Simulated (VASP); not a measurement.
# BaCuGe in VASP: further runs, part 3 of 3

VASP 6.6.1. The steps go on from the part before.

## Step 4: Electric field gradients, r2SCAN (shortest bond scaled by 0.94)

The input, POSCAR:

```
BaCuGe
1.0
    4.2343221827      0.0000000000      0.0000000000
   -2.1171610913      3.6670305780      0.0000000000
    0.0000000000      0.0000000000      5.0455039300
Ba Cu Ge
1 1 1
Direct
    0.0000000000      0.0000000000      0.0000000000
    0.3133333333      0.6566666667      0.5000000000
    0.6866666667      0.3433333333      0.5000000000
```

The input, INCAR.step1:

```
PREC = Accurate
ENCUT = 520
ISMEAR = -1
SIGMA = 0.05
LREAL = False
LASPH = True
NELM = 100
NBANDS = 24
GGA = PE
ALGO = Normal
EDIFF = 1E-4
LWAVE = True
LCHARG = False
```

The input, INCAR.step2:

```
PREC = Accurate
ENCUT = 520
EDIFF = 1E-8
ISMEAR = -1
SIGMA = 0.05
LREAL = False
LASPH = True
NELM = 100
ALGO = Normal
ISIF = 2
LWAVE = False
LCHARG = False
METAGGA = R2SCAN
LMIXTAU = True
LEFG = True
NBANDS = 24
ISTART = 1
```

The input, KPOINTS:

```
regular mesh
0
Gamma
  8 8 6
```

Potentials or basis: VASP PAW PBE potentials, release 64 (Ba_sv, Cu, Ge_d).

Started as:

```console
$ cat potpaw_PBE.64/Ba_sv/POTCAR potpaw_PBE.64/Cu/POTCAR potpaw_PBE.64/Ge_d/POTCAR > POTCAR
$ cp INCAR.step1 INCAR
$ mpirun -np 1 vasp_std > vasp.out
$ cp INCAR.step2 INCAR
$ mpirun -np 1 vasp_std > vasp.out
```

OUTCAR:

```text
PREC = Accurate
   ENCUT = 520
   EDIFF = 1E-8
   ISMEAR = -1
   LREAL = False
   LASPH = True
   NELM = 100
   ISIF = 2
   METAGGA = R2SCAN
   ISTART = 1

 ion  position               nearest neighbor table
   1  0.000  0.000  0.000-   2 3.49   3 3.49   2 3.49   3 3.49   2 3.49   2 3.49   3 3.49   3 3.49
                             3 3.56   3 3.56   2 3.56   2 3.56
   2  0.313  0.657  0.500-   3 2.30   3 2.52   3 2.52   1 3.49   1 3.49   1 3.49   1 3.49   1 3.56
                             1 3.56
   3  0.687  0.343  0.500-   2 2.30   2 2.52   2 2.52   1 3.49   1 3.49   1 3.49   1 3.49   1 3.56
                             1 3.56

  LATTYP: Found a hexagonal cell.
 ALAT       =     4.2343221827
 C/A-ratio  =     1.1915729867

  Lattice vectors:

 A1 = (   4.2343221827,   0.0000000000,   0.0000000000)
 A2 = (  -2.1171610913,   3.6670305780,   0.0000000000)
 A3 = (   0.0000000000,   0.0000000000,   5.0455039300)

Analysis of symmetry for initial positions (statically):
=====================================================================
 Subroutine PRICEL returns:
 Original cell was already a primitive cell.

 Routine SETGRP: Setting up the symmetry group for a
 hexagonal supercell.

 Subroutine GETGRP returns: Found  4 space group operations
 (whereof  4 operations were pure point group operations)
 out of a pool of 24 trial point group operations.

The static configuration has the point symmetry C_2v.

Analysis of symmetry for dynamics (positions and initial velocities):
=====================================================================
 Subroutine PRICEL returns:
 Original cell was already a primitive cell.

 Routine SETGRP: Setting up the symmetry group for a
 hexagonal supercell.

 Subroutine GETGRP returns: Found  4 space group operations
 (whereof  4 operations were pure point group operations)
 out of a pool of 24 trial point group operations.

The dynamic configuration has the point symmetry C_2v.

 Subroutine INISYM returns: Found  4 space group operations
 (whereof  4 operations are pure point group operations),
 and found     1 'primitive' translations

----------------------------------------------------------------------------------------

                                     Primitive cell

  volume of cell :      78.3435

  direct lattice vectors                    reciprocal lattice vectors
     4.234322183  0.000000000  0.000000000     0.236165307  0.136350104  0.000000000
    -2.117161091  3.667030578  0.000000000     0.000000000  0.272700208  0.000000000
     0.000000000  0.000000000  5.045503930     0.000000000  0.000000000  0.198196258

  length of vectors
     4.234322183  4.234322183  5.045503930     0.272700208  0.272700208  0.198196258

  position of ions in fractional coordinates (direct lattice)
     0.000000000  0.000000000  0.000000000
     0.313333333  0.656666667  0.500000000
     0.686666667  0.343333333  0.500000000

  ion indices of the primitive-cell ions
   primitive index   ion index
                 1           1
[... 82 lines left out ...]
   POTIM  = 0.5000    time-step for ionic-motion
   TEBEG  =    0.0;   TEEND  =   0.0 temperature during run
   PSTRESS=    0.0 pullay stress
   NELECT =      35.0000    total number of electrons
   NUPDOWN=      -1.0000    fix difference up-down
   EMIN   =  10.00;   EMAX   =-10.00  energy-range for DOS
   EFERMI =   0.00;   METHOD = LEGACY
   ISMEAR =    -1;   SIGMA  =   0.05  broadening in eV -4-tet -1-fermi 0-gaus
   EFERMI_NEDOS =   21; number of points for ismear=-14 and -15
   IALGO  =     38    algorithm
   IMIX   =      4    mixing-type and parameters
     AMIX     =   0.40;   BMIX     =  1.00
     AMIX_MAG =   1.60;   BMIX_MAG =  1.00
  volume/ion in A,a.u.               =      26.11       176.23
  Fermi-wavevector in a.u.,A,eV,Ry     =   1.251497  2.364987 21.310057  1.566245
  Thomas-Fermi vector in A             =   2.385442
   LORBIT       =      0    0 simple, 1 ext, 2 COOP (PROOUT), +10 PAW based schemes
   METAGGA = R2SCAN    functional components
   LHFCALC =     F    Hartree Fock is set to
   AEXX    =    0.0000 exact exchange contribution
   IVDW    =     0    specifies the selected vdW correction
   LEPSILON=     F    determine dielectric tensor
   LRPA    =     F    only Hartree local field effects (RPA)
 non-spin polarized calculation
  energy-cutoff  :      520.00
  volume of cell :       78.34
 maximum number of plane-waves:      2138
   NGX = 15   NGY = 15   NGZ = 19

 number of electron      35.0000017 magnetization

 Free energy of the ion-electron system (eV)
  ---------------------------------------------------
  ext. energy  EPLUGINS =         0.00000000
  ---------------------------------------------------
  free energy    TOTEN  =       -52.26750185 eV

  energy without entropy =      -52.25393765  energy(sigma->0) =      -52.26071975

 E-fermi :   3.6209     XC(G=0): -10.3221

 val. band max:        3.6100779103   @ k =   0.2500   0.1250   0.1667
 cond. band min:       3.6460306715   @ k =   0.3750   0.2500   0.1667
 fundamental gap:      0.0359527612
 Fermi energy:         3.6208592416

 k-point     1 :       0.0000    0.0000    0.0000
  band No.  band energies     occupation
      1     -24.9876      2.00000
      2     -20.5486      2.00000
      3     -20.5421      2.00000
      4     -20.4999      2.00000
      5     -20.4945      2.00000
      6     -20.4941      2.00000
[... 637 lines left out ...]
     23       8.9063      0.00000
     24       9.0512      0.00000

 [... further k-points ...]

------------------------ aborting loop because EDIFF is reached ----------------------------------------

  FORCE on cell =-STRESS in cart. coord.  units (eV):
  Direction    XX          YY          ZZ          XY          YZ          ZX
  --------------------------------------------------------------------------------------
  -------------------------------------------------------------------------------------
  Total        0.6457235      0.1411108     -0.0040937      0.4370074      0.0000000      0.0000000
  in kB       13.2054801      2.8858105     -0.0837179      8.9370960      0.0000000      0.0000000
  external PRESSURE =       5.3358576 kB  Pullay stress =       0.0000000 kB

 VOLUME and BASIS-vectors are now :
 -----------------------------------------------------------------------------
  energy-cutoff  :      520.00
  volume of cell :       78.34
      direct lattice vectors                 reciprocal lattice vectors
     4.234322183  0.000000000  0.000000000     0.236165307  0.136350104  0.000000000
    -2.117161091  3.667030578  0.000000000     0.000000000  0.272700208  0.000000000
     0.000000000  0.000000000  5.045503930     0.000000000  0.000000000  0.198196258

 POSITION                                       TOTAL-FORCE (eV/Angst)
 -----------------------------------------------------------------------------------
      0.00000      0.00000      0.00000         0.052967      0.030581      0.000000
     -0.06351      2.40802      2.52275         0.803458      0.463877      0.000000
      2.18068      1.25901      2.52275        -0.856425     -0.494457      0.000000
 -----------------------------------------------------------------------------------
    total drift:                                0.000369      0.000085      0.000000

  FREE ENERGIE OF THE ION-ELECTRON SYSTEM (eV)
  ---------------------------------------------------
  free  energy   TOTEN  =       -52.2675018459 eV

  energy  without entropy=      -52.2539376489  energy(sigma->0) =      -52.26071975

 Electric field gradients (V/A^2)
---------------------------------------------------------------------
 ion       V_xx      V_yy      V_zz      V_xy      V_xz      V_yz
---------------------------------------------------------------------
   1      78.864    56.348  -135.212    19.500     0.000     0.000
   2     -15.508    -7.157    22.666    -7.240    -0.000     0.000
   3      18.498    43.310   -61.808   -21.490    -0.000    -0.000
---------------------------------------------------------------------

 Electric field gradients after diagonalization (V/A^2)
 (convention: |V_zz| > |V_xx| > |V_yy|)
----------------------------------------------------------------------
 ion       V_xx      V_yy      V_zz     asymmetry (V_yy - V_xx)/ V_zz
----------------------------------------------------------------------
   1      90.122    45.090  -135.212       0.333
   2     -19.691    -2.975    22.666       0.737
   3      55.718     6.090   -61.808       0.803
----------------------------------------------------------------------

           NMR quadrupolar parameters

 Cq : quadrupolar parameter    Cq=e*Q*V_zz/h
 eta: asymmetry parameters     (V_yy - V_xx)/ V_zz
 Q  : nuclear electric quadrupole moment in mb (millibarn)
----------------------------------------------------------------------
 ion       Cq(MHz)       eta       Q (mb)
----------------------------------------------------------------------
   1      -0.327       0.333       1.000
   2       0.055       0.737       1.000
   3      -0.149       0.803       1.000
----------------------------------------------------------------------
```

Wall time 5.8 min (1 thread of Intel Xeon 6975P-C (Granite Rapids), shared host); peak memory 0.34 GiB.

What came out:

- Free energy: -52.2675 eV
- Pressure: 0.5 GPa
- Largest force: 0.989 eV/Å
- Band gap on the k mesh: zero (an odd number of electrons rules out a gap without spin polarisation)
- Largest electric field gradient by atom: Ba -135.2; Cu +22.7; Ge -61.8 V/Å²

Forces on the atoms (eV/Å):
```
Ba   0.053  0.031  0.000
Cu   0.803  0.464  0.000
Ge  -0.856 -0.494  0.000
```

Electric field gradients, principal values (V/Å²):
| atom | least | middle | greatest (by size) |
| --- | --- | --- | --- |
| 1 Ba | 45.090 | 90.122 | -135.212 |
| 2 Cu | -2.975 | -19.691 | 22.666 |
| 3 Ge | 6.090 | 55.718 | -61.808 |

Caveat: the cell differs from its parent crystal (shortest bond scaled by 0.94); without QUAD_EFG the Cq values of the log hold for a quadrupole moment of 1 mb, not for the nuclei; the PAW data sets were made with another functional, which shifts forces and pressure a little; spin-orbit coupling is left out, which moves the levels of the heavy elements.

The gap in the log of VASP goes by the Fermi energy; the results here count the filled bands.